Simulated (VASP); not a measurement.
## LuNiC2: energy above the lowest point against volume scale, fitted and tested on a withheld row

System: LuNiC2, 1 Lu, 1 Ni and 2 C in the cell, space group Amm2. From the study “LuNiC2 with PBEsol + U: from relaxation to properties”.

Method: PBEsol, DFT+U (Ni d 4 eV), zero-moment start, 4f electrons in the core; plane waves and PAW (Lu_3, Ni, C) (VASP 6.6.1). Settings shared by all rows: PAW datasets (Lu_3, Ni, C), PAW release PBE 64, 6×6×6 k-mesh, ENCUT 520 eV, ISMEAR 0, SIGMA 0.05 eV. At PBEsol + U the magnetic starts gave no state below the non-magnetic one; other levels were not tested for magnetism. Spin-orbit coupling is left out, and with elements this heavy it would split and shift bands near the Fermi level. The k-sampling is coarse for a metal, so the Fermi level, pressures and the shape of the cell carry errors. With an odd electron count and no spin the cell is a metal by construction. No search among competing phases was made, and a listed structure need not be the one stable at ambient conditions. All values are for a static lattice at zero temperature.

Computed values, one withheld:

```csv
volume scale,energy above the lowest point (meV/atom)
0.94,?
0.96,12.58
0.98,3.04
1,0.00
1.02,2.81
1.04,10.89
1.06,23.71
```

**Question.** Fit the rows given and predict the energy above the lowest point at volume scale = 0.94.

**Law.** Energy against volume follows the Birch–Murnaghan form, which is a polynomial in the Eulerian strain: third order, a cubic in t = (V/1)^(−2/3) − 1. In symbols, E = c0 + c1 t + c2 t² + c3 t³, with energy above the lowest point in meV/atom.

**Fit.** Least squares on 6 rows gives c0 = 2.6775e-5, c1 = 0.88045, c2 = 16437.5 and c3 = 2141.14.

```csv
volume scale,t,computed,fit,computed − fit
0.96,0.027588,12.58,12.580,0.000
0.98,0.01356,3.04,3.040,0.000
1,0,0.00,0.000,0.000
1.02,-0.013115,2.81,2.811,-0.001
1.04,-0.025808,10.89,10.889,0.001
1.06,-0.038101,23.71,23.710,0.000
```

The slope vanishes at t = -2.68e-5, so the minimum lies at V = 1 × (1 + t)^(−3/2) = 1.

Shape and fractional positions are held, so this modulus can lie above that of a cell free to relax.

**Prediction.** At volume scale = 0.94, t = 0.042113, so the law predicts 29.349 meV/atom. The computed value is 29.36 meV/atom, 0.011 above the prediction. The row lies beyond the fitted rows, so this is an extrapolation.

Measured cost of this study's runs, whether or not they are used above (VASP, SCF, PBEsol+U, spin-polarised, LuNiC2, 4 atoms, k-mesh 6×6×6, cutoff 520 eV): 6 runs, 14 to 17 s each, on 8 MPI ranks of Intel Xeon 6975P-C (Granite Rapids), shared host.

[Lines on the potential files, build, host, timing and source positions are cut from VASP's logs without a mark.]

[Logs are printed without paths, hosts, clocks, repeated set-up lines and the standing remarks that a program may print on its own settings, such as how far it seeks lower states.]

[Hosts, paths, dates, database ids (printed as entryN), source tags and the programs' standing remarks are cut or masked in the printed files.]

[A measured line is paired with the nearest computed mode of its activity, which favours agreement.]

[In band tables of VASP the shares of atoms and orbitals are scaled to a sum of 1 inside the atoms' spheres.]
